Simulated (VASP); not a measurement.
# Band-edge properties of CaC2 (I4/mmm), part 2 of 11

Wanted: where the band edges of CaC2 lie, how heavy the carriers are and how strain moves the gap. The start is a computed cell from the Materials Project.

VASP 6.6.1, plane waves and PAW; the level of theory is named at each step.

So far: The starting structure; Relaxation of the atoms.

### Step 3. Bands on a dense mesh

Level of this step: PBEsol; plane waves and PAW (Ca_sv, C) (VASP).

A dense even mesh and a path are solved together, since either alone can miss a band edge.

File INCAR:

```
SYSTEM = CaC2
PREC = Accurate
ENCUT = 520
EDIFF = 1E-06
NELM = 100
ISMEAR = 0
SIGMA = 0.02
LREAL = .FALSE.
ALGO = Normal
GGA = PS
NBANDS = 22
LORBIT = 11
LWAVE = .FALSE.
LCHARG = .FALSE.
KPAR = 4
ISIF = 2
```

File POSCAR:

```
CaC2
1.0
   -1.9342990000      1.9342990000      3.2021110000
    1.9342990000     -1.9342990000      3.2021110000
    1.9342990000      1.9342990000     -3.2021110000
Ca C
1 2
Direct
    0.0000000000      0.0000000000      0.0000000000
    0.5986632771      0.5986632771      0.0000000000
    0.4013367229      0.4013367229      0.0000000000
```

File KPOINTS:

```
Automatic mesh
0
Gamma
14 14 14
0 0 0
```

File KPOINTS_OPT:

```
Line mode
24
Line-mode
Reciprocal
  0.00000000   0.00000000   0.00000000 GAMMA
  0.00000000   0.00000000   0.50000000 X

  0.00000000   0.00000000   0.50000000 X
 -0.18245025   0.18245025   0.50000000 Y

 -0.18245025   0.18245025   0.50000000 Y
 -0.34122512   0.34122512   0.34122512 S

 -0.34122512   0.34122512   0.34122512 S
  0.00000000   0.00000000   0.00000000 GAMMA

  0.00000000   0.00000000   0.00000000 GAMMA
  0.50000000   0.50000000  -0.50000000 Z

  0.50000000   0.50000000  -0.50000000 Z
  0.34122512   0.65877488  -0.34122512 S1

  0.34122512   0.65877488  -0.34122512 S1
  0.00000000   0.50000000   0.00000000 N

  0.00000000   0.50000000   0.00000000 N
  0.25000000   0.25000000   0.25000000 P

  0.25000000   0.25000000   0.25000000 P
  0.50000000   0.50000000  -0.18245025 Y1

  0.50000000   0.50000000  -0.18245025 Y1
  0.50000000   0.50000000  -0.50000000 Z

  0.00000000   0.00000000   0.50000000 X
  0.25000000   0.25000000   0.25000000 P
```

Potentials, in the order of the species: Ca_sv and C (PBE family, release 64).

Command:

```console
> mpirun -np 4 vasp_std
```

The program printed:

```text
[banner, memory and clock lines left out]
running    4 mpi-ranks, on    1 nodes
 distrk:  each k-point on    1 cores,    4 groups
 distr:  one band on    1 cores,    1 groups

 POSCAR found type information on POSCAR CaC
 POSCAR found :  2 types and       3 ions
 [... a notice as in an earlier step ...]

 LDA part: xc-table for (Slater+PW92), standard interpolation
 POSCAR, INCAR and KPOINTS ok, starting setup
 FFT: planning ... GRIDC
 FFT: planning ... GRID_SOFT
 FFT: planning ... GRID
 WAVECAR not read
 entering main loop
       N       E                     dE             d eps       ncg     rms          rms(c)
DAV:   1     0.117240494013E+03    0.11724E+03   -0.83820E+03 10736   0.774E+02
DAV:   2    -0.176428042480E+02   -0.13488E+03   -0.12744E+03 12508   0.218E+02
DAV:   3    -0.233634471643E+02   -0.57206E+01   -0.56624E+01 13226   0.431E+01
DAV:   4    -0.235704425159E+02   -0.20700E+00   -0.20678E+00 15352   0.698E+00
DAV:   5    -0.235713545817E+02   -0.91207E-03   -0.91206E-03 13356   0.504E-01    0.873E+00
DAV:   6    -0.213531338057E+02    0.22182E+01   -0.21125E+00 11896   0.815E+00    0.414E+00
DAV:   7    -0.211664685046E+02    0.18667E+00   -0.87783E-01 12780   0.458E+00    0.171E+00
DAV:   8    -0.211645428681E+02    0.19256E-02   -0.93572E-02 12594   0.176E+00    0.370E-01
DAV:   9    -0.211599749651E+02    0.45679E-02   -0.16554E-02 13420   0.864E-01    0.166E-01
DAV:  10    -0.211595619080E+02    0.41306E-03   -0.16603E-03 12756   0.255E-01    0.626E-02
DAV:  11    -0.211596771728E+02   -0.11526E-03   -0.32852E-04 12024   0.982E-02    0.363E-02
DAV:  12    -0.211596449897E+02    0.32183E-04   -0.62185E-05 12110   0.419E-02    0.747E-03
DAV:  13    -0.211596455115E+02   -0.52179E-06   -0.45809E-06 12230   0.118E-02
   1 F= -.21159646E+02 E0= -.21159646E+02  d E =-.602071E-54
 Start KPOINTS_OPT (optional k-point list driver)
k-point batch [1-244\264]
       N       E                     dE             ncg
DAV:   1    -0.190986851217E+05   -0.14991E+06    10736
DAV:   2    -0.507951990695E+05   -0.31697E+05    12550
DAV:   3    -0.520715869463E+05   -0.12764E+04    13320
DAV:   4    -0.521163261414E+05   -0.44739E+02    15204
DAV:   5    -0.521165171346E+05   -0.19099E+00    13294
DAV:   6    -0.521165203967E+05   -0.32622E-02    14608
DAV:   7    -0.521165204682E+05   -0.71469E-04    11748
DAV:   8    -0.521165204708E+05   -0.25862E-05     8280
DAV:   9    -0.521165204710E+05   -0.22605E-06     7824
k-point batch [245-264\264]
       N       E                     dE             ncg
DAV:   1     0.121517385727E+06   -0.15561E+05      880
DAV:   2     0.119059319201E+06   -0.24581E+04     1026
DAV:   3     0.118959058539E+06   -0.10026E+03     1118
DAV:   4     0.118955413656E+06   -0.36449E+01     1194
DAV:   5     0.118955399852E+06   -0.13804E-01     1060
DAV:   6     0.118955399575E+06   -0.27734E-03     1142
DAV:   7     0.118955399568E+06   -0.63668E-05      894
DAV:   8     0.118955399568E+06   -0.21225E-06      628
```

It took 86 s on 4 MPI ranks of AMD EPYC 7R43, shared host; peak memory 1.7 GiB.

OUTCAR, selected parts (step 3):

```text
The static configuration has the point symmetry D_4h.

 Found    244 irreducible k-points:

   k-points           NKPTS =    244   k-points in BZ     NKDIM =    244   number of bands    NBANDS=     22

   NELECT =      18.0000    total number of electrons

 E-fermi :   1.6302

 k-point     1 :       0.0000    0.0000    0.0000
  band No.  band energies     occupation
    ...
      5     -11.4273      2.00000
      6      -1.3017      2.00000
      7      -0.8482      2.00000
      8       0.4429      2.00000
      9       0.4429      2.00000
     10       4.5207      0.00000
     11       4.5207      0.00000
     12       5.7140      0.00000
     13       6.5477      0.00000
     14       7.2874      0.00000
    ...

 k-point     2 :       0.0714    0.0000    0.0000
  band No.  band energies     occupation
    ...
      5     -11.4048      2.00000
      6      -1.4931      2.00000
      7      -0.6940      2.00000
      8       0.3870      2.00000
      9       0.3905      2.00000
     10       4.5574      0.00000
     11       4.5976      0.00000
     12       5.7820      0.00000
     13       6.6649      0.00000
     14       7.3824      0.00000
    ...

  Total       -0.4677142     -0.4677142     -0.7307813      0.0000000      0.0000000      0.0000000
  in kB      -15.6367884    -15.6367884    -24.4317398      0.0000000      0.0000000      0.0000000
  external PRESSURE =     -18.5684389 kB  Pullay stress =       0.0000000 kB

 POSITION                                       TOTAL-FORCE (eV/Angst)
 -----------------------------------------------------------------------------------
      0.00000      0.00000      0.00000         0.000000      0.000000     -0.000000
      0.00000      0.00000      3.83397        -0.000000     -0.000000     -0.007942
      0.00000      0.00000      2.57025        -0.000000     -0.000000      0.007942
 -----------------------------------------------------------------------------------
    total drift:                                0.000000      0.000000     -0.000000

  FREE ENERGIE OF THE ION-ELECTRON SYSTEM (eV)
  ---------------------------------------------------
  free  energy   TOTEN  =       -21.1596455115 eV

  energy  without entropy=      -21.1596455115  energy(sigma->0) =      -21.15964551

 total charge
# of ion       s       p       d       tot
------------------------------------------
    1        2.028   5.861   0.211   8.101
    2        0.929   1.575   0.000   2.505
    3        0.929   1.575   0.000   2.505
--------------------------------------------------
tot          3.887   9.012   0.211  13.110

[... 5 parts as in an earlier step ...]

[... 7 further parts left out ...]
```

Numbers from this step:

```
SCF cycles                        : 13
bands                             : 22
irreducible k-points              : 244
Fermi energy                      : 1.630 eV
pressure                          : -1.857 GPa
least gap on mesh and path        : 1.144 eV
least direct gap on mesh and path : 2.216 eV
valence top at k                  : 0.4130, 0.4130, -0.4130
least direct gap at k             : 0, 0, 0.5
```

Electronic bands along the path, in eV, zero at the valence-band top; v1 is the highest filled band, c1 the lowest empty one:

```tsv
point	v4	v3	v2	v1	c1	c2	c3	c4
Γ	-2.72	-2.27	-0.97	-0.97	3.10	3.10	4.30	5.13
0.52 of the way	-3.03	-2.81	-1.39	-1.27	1.89	5.41	5.99	6.03
X	-3.08	-2.75	-1.59	-1.07	1.14	5.74	6.47	7.23
0.52 of the way	-3.31	-2.69	-1.86	-0.89	1.64	5.81	6.66	6.91
Y	-3.73	-2.53	-2.16	-0.64	2.76	5.98	6.10	6.68
0.52 of the way	-4.05	-2.65	-1.98	-0.46	4.20	5.22	6.35	6.81
S	-4.15	-2.76	-1.82	-0.41	4.88	5.37	6.08	6.82
0.52 of the way	-3.06	-2.93	-1.54	-1.19	3.36	3.88	5.68	6.65
Γ	-2.72	-2.27	-0.97	-0.97	3.10	3.10	4.30	5.13
0.48 of the way	-4.23	-1.35	-1.35	-0.41	3.69	4.58	4.58	5.68
Z	-4.57	-1.61	-1.61	-0.01	3.15	5.82	6.29	6.66
0.52 of the way	-4.45	-2.07	-1.70	-0.12	3.71	6.44	6.53	6.63
S1	-4.15	-2.76	-1.82	-0.41	4.88	5.37	6.08	6.82
0.48 of the way	-4.16	-2.71	-1.84	-0.64	4.85	5.72	5.73	6.48
N	-4.32	-2.38	-1.83	-0.84	4.75	5.79	6.07	6.29
0.48 of the way	-4.01	-2.31	-2.11	-0.61	3.84	4.02	6.65	7.15
P	-3.53	-2.34	-2.34	-0.40	3.20	3.20	6.73	7.22
0.52 of the way	-3.53	-2.60	-1.93	-0.71	2.16	4.98	6.71	6.94
Y1	-3.73	-2.53	-2.16	-0.64	2.76	5.98	6.10	6.68
0.52 of the way	-4.37	-2.03	-1.97	-0.19	4.08	5.63	6.26	6.44
Z	-4.57	-1.61	-1.61	-0.01	3.15	5.82	6.29	6.66
jump to X	-3.08	-2.75	-1.59	-1.07	1.14	5.74	6.47	7.23
0.52 of the way	-3.35	-2.64	-1.90	-0.69	1.83	4.77	6.57	7.23
P	-3.53	-2.34	-2.34	-0.40	3.20	3.20	6.73	7.22
```

Of the projections kept (Ca, C), the largest for each band there; the rest of the weight can lie on other orbitals:

```tsv
point	v4	v3	v2	v1	c1	c2	c3	c4
Γ	C 0.88	C 0.99	C 0.98	C 0.98	Ca 0.56	Ca 0.56	Ca 1.00	Ca 0.86
X	C 0.96	C 0.89	C 0.94	C 0.88	Ca 0.56	Ca 0.66	Ca 0.95	Ca 1.00
Y	C 0.92	C 0.89	C 0.89	C 0.87	C 0.56	Ca 0.67	Ca 0.90	Ca 0.95
S	C 0.90	C 0.88	C 0.89	C 0.87	Ca 0.90	C 0.79	Ca 0.59	Ca 0.87
Γ	C 0.88	C 0.99	C 0.98	C 0.98	Ca 0.56	Ca 0.56	Ca 1.00	Ca 0.86
Z	C 0.89	C 0.95	C 0.95	C 0.88	Ca 1.00	Ca 0.74	Ca 1.00	Ca 0.73
```

At this level the gap is 1.14 eV. At -1.9 GPa the cell is away from the equilibrium volume of this level: left free, it would shrink.

### Step 4. Effective masses

Masses follow from the curvature at each edge; two step lengths test the parabola and the numerical noise.

File INCAR:

```
SYSTEM = CaC2
PREC = Accurate
ENCUT = 520
EDIFF = 1E-08
NELM = 100
ISMEAR = 0
SIGMA = 0.02
LREAL = .FALSE.
ALGO = Normal
GGA = PS
NBANDS = 15
LORBIT = 11
LWAVE = .FALSE.
LCHARG = .FALSE.
KPAR = 4
```

POSCAR is that of step 3.

File KPOINTS:

```
Automatic mesh
0
Gamma
10 10 10
0 0 0
```

File KPOINTS_OPT:

```
points round the band edges
26
Reciprocal
  0.4130434800   0.4130434800  -0.4130434800 1
  0.5000000000   0.5000000000  -0.0000000000 1
  0.4155063060   0.4105806540  -0.4155063060 1
  0.4105806540   0.4155063060  -0.4105806540 1
  0.4105806540   0.4155063060  -0.4155063060 1
  0.4155063060   0.4105806540  -0.4105806540 1
  0.4089664256   0.4089664256  -0.4089664256 1
  0.4171205344   0.4171205344  -0.4171205344 1
  0.4222790774   0.4038078826  -0.4222790774 1
  0.4038078826   0.4222790774  -0.4038078826 1
  0.4038078826   0.4222790774  -0.4222790774 1
  0.4222790774   0.4038078826  -0.4038078826 1
  0.3977545262   0.3977545262  -0.3977545262 1
  0.4283324338   0.4283324338  -0.4283324338 1
  0.5024628260   0.4975371740  -0.0024628260 1
  0.4975371740   0.5024628260   0.0024628260 1
  0.4975371740   0.5024628260  -0.0024628260 1
  0.5024628260   0.4975371740   0.0024628260 1
  0.4959229456   0.4959229456   0.0040770544 1
  0.5040770544   0.5040770544  -0.0040770544 1
  0.5092355974   0.4907644026  -0.0092355974 1
  0.4907644026   0.5092355974   0.0092355974 1
  0.4907644026   0.5092355974  -0.0092355974 1
  0.5092355974   0.4907644026   0.0092355974 1
  0.4847110462   0.4847110462   0.0152889538 1
  0.5152889538   0.5152889538  -0.0152889538 1
```

Command:

```console
> mpirun -np 4 vasp_std
```

The program printed:

```text
[... set-up lines as in an earlier step ...]
 entering main loop
       N       E                     dE             d eps       ncg     rms          rms(c)
DAV:   1     0.113832527915E+03    0.11383E+03   -0.89858E+03  3060   0.114E+03
DAV:   2    -0.175415982416E+02   -0.13137E+03   -0.12609E+03  3788   0.277E+02
DAV:   3    -0.233097097141E+02   -0.57681E+01   -0.57425E+01  4166   0.578E+01
DAV:   4    -0.235697860145E+02   -0.26008E+00   -0.25999E+00  4972   0.104E+01
DAV:   5    -0.235713252712E+02   -0.15393E-02   -0.15391E-02  4171   0.857E-01    0.873E+00
DAV:   6    -0.213510663370E+02    0.22203E+01   -0.48347E+00  3690   0.120E+01    0.424E+00
DAV:   7    -0.211654078672E+02    0.18566E+00   -0.13718E+00  4533   0.621E+00    0.169E+00
DAV:   8    -0.211665130549E+02   -0.11052E-02   -0.21720E-01  3760   0.298E+00    0.452E-01
DAV:   9    -0.211591112876E+02    0.74018E-02   -0.34840E-02  3882   0.114E+00    0.127E-01
DAV:  10    -0.211596098342E+02   -0.49855E-03   -0.35735E-03  4731   0.375E-01    0.684E-02
DAV:  11    -0.211596992989E+02   -0.89465E-04   -0.13810E-04  4348   0.823E-02    0.505E-02
DAV:  12    -0.211596391405E+02    0.60158E-04   -0.25441E-04  3809   0.110E-01    0.751E-03
DAV:  13    -0.211596412012E+02   -0.20607E-05   -0.19355E-05  4400   0.312E-02    0.479E-03
DAV:  14    -0.211596409732E+02    0.22801E-06   -0.62467E-07  4078   0.649E-03    0.291E-03
DAV:  15    -0.211596406168E+02    0.35643E-06   -0.27233E-07  3802   0.385E-03    0.538E-04
DAV:  16    -0.211596405880E+02    0.28786E-07   -0.43806E-08  3882   0.122E-03    0.211E-04
DAV:  17    -0.211596405807E+02    0.72323E-08   -0.15433E-09  2076   0.301E-04
   1 F= -.21159641E+02 E0= -.21159641E+02  d E =-.342489E-47
 Start KPOINTS_OPT (optional k-point list driver)
k-point batch [1-26\26]
       N       E                     dE             ncg
DAV:   1     0.100724472922E+04   -0.17675E+05      780
DAV:   2    -0.221185717315E+04   -0.32191E+04      962
DAV:   3    -0.234536205254E+04   -0.13350E+03     1109
DAV:   4    -0.235061207497E+04   -0.52500E+01     1161
DAV:   5    -0.235065578811E+04   -0.43713E-01     1081
DAV:   6    -0.235065689909E+04   -0.11110E-02     1098
DAV:   7    -0.235065690498E+04   -0.58955E-05     1076
DAV:   8    -0.235065690510E+04   -0.12160E-06     1061
DAV:   9    -0.235065690511E+04   -0.30250E-08      838
```

Wall time 26 s (4 MPI ranks); peak memory 0.92 GiB; 1.7 min of CPU time.

From OUTCAR (step 4):

```text
The static configuration has the point symmetry D_4h.

 Found    102 irreducible k-points:

   NELECT =      18.0000    total number of electrons

 E-fermi :   1.6143

 k-point     1 :       0.0000    0.0000    0.0000
  band No.  band energies     occupation
    ...
      5     -11.4266      2.00000
      6      -1.3012      2.00000
      7      -0.8480      2.00000
      8       0.4432      2.00000
      9       0.4432      2.00000
     10       4.5208      0.00000
     11       4.5208      0.00000
     12       5.7140      0.00000
     13       6.5478      0.00000
     14       7.2875      0.00000
    ...

 k-point     2 :       0.1000    0.0000    0.0000
  band No.  band energies     occupation
    ...
      5     -11.3831      2.00000
      6      -1.6184      2.00000
      7      -0.6075      2.00000
      8       0.3424      2.00000
      9       0.3436      2.00000
     10       4.5939      0.00000
     11       4.6701      0.00000
     12       5.8459      0.00000
     13       6.7741      0.00000
     14       7.4711      0.00000
    ...

  Total       -0.4771930     -0.4771930     -0.7317550      0.0000000      0.0000000      0.0000000
  in kB      -15.9536876    -15.9536876    -24.4642959      0.0000000      0.0000000      0.0000000
  external PRESSURE =     -18.7905571 kB  Pullay stress =       0.0000000 kB

 POSITION                                       TOTAL-FORCE (eV/Angst)
 -----------------------------------------------------------------------------------
      0.00000      0.00000      0.00000         0.000000      0.000000     -0.000000
      0.00000      0.00000      3.83397        -0.000000     -0.000000     -0.005241
      0.00000      0.00000      2.57025        -0.000000     -0.000000      0.005241
 -----------------------------------------------------------------------------------
    total drift:                                0.000000      0.000000     -0.000000

  FREE ENERGIE OF THE ION-ELECTRON SYSTEM (eV)
  ---------------------------------------------------
  free  energy   TOTEN  =       -21.1596405807 eV

  energy  without entropy=      -21.1596405807  energy(sigma->0) =      -21.15964058

[... 9 parts as in an earlier step ...]

[... 5 further parts left out ...]
```

This step gave:

- SCF cycles: 17
- bands: 15
- irreducible k-points: 102
- Fermi energy: 1.614 eV
- pressure: -1.879 GPa

Central differences; holes have negative curvature. Effective masses along the Cartesian axes:

```tsv
edge	band from the gap	direction	step (Å⁻¹)	mass (electron masses)
VBM	-1	x	0.008	-2.256
VBM	-1	y	0.008	-2.256
VBM	-1	z	0.008	-2.9
VBM	-1	x	0.03	-2.256
VBM	-1	y	0.03	-2.256
VBM	-1	z	0.03	-2.895
CBM	1	x	0.008	0.5529
CBM	1	y	0.008	0.5529
CBM	1	z	0.008	0.3191
CBM	1	x	0.03	0.5521
CBM	1	y	0.03	0.5521
CBM	1	z	0.03	0.3198
```

The run ends at a pressure of -1.88 GPa, with forces up to 0.0052 eV/Å.

(Continued in part 3 of 11.)

[Lines on the potential files, build, host, timing and source positions are cut from VASP's logs without a mark.]

[Logs are printed without paths, hosts, clocks, repeated set-up lines and the standing remarks that a program may print on its own settings, such as how far it seeks lower states.]

[Hosts, paths, dates, database ids (printed as entryN), source tags and the programs' standing remarks are cut or masked in the printed files.]

[In band tables of VASP the shares of atoms and orbitals are scaled to a sum of 1 inside the atoms' spheres.]

[Gaps and slopes under strain along one axis are those of the sampled path and mesh points; where strain splits equal valleys, another of them can be the edge.]
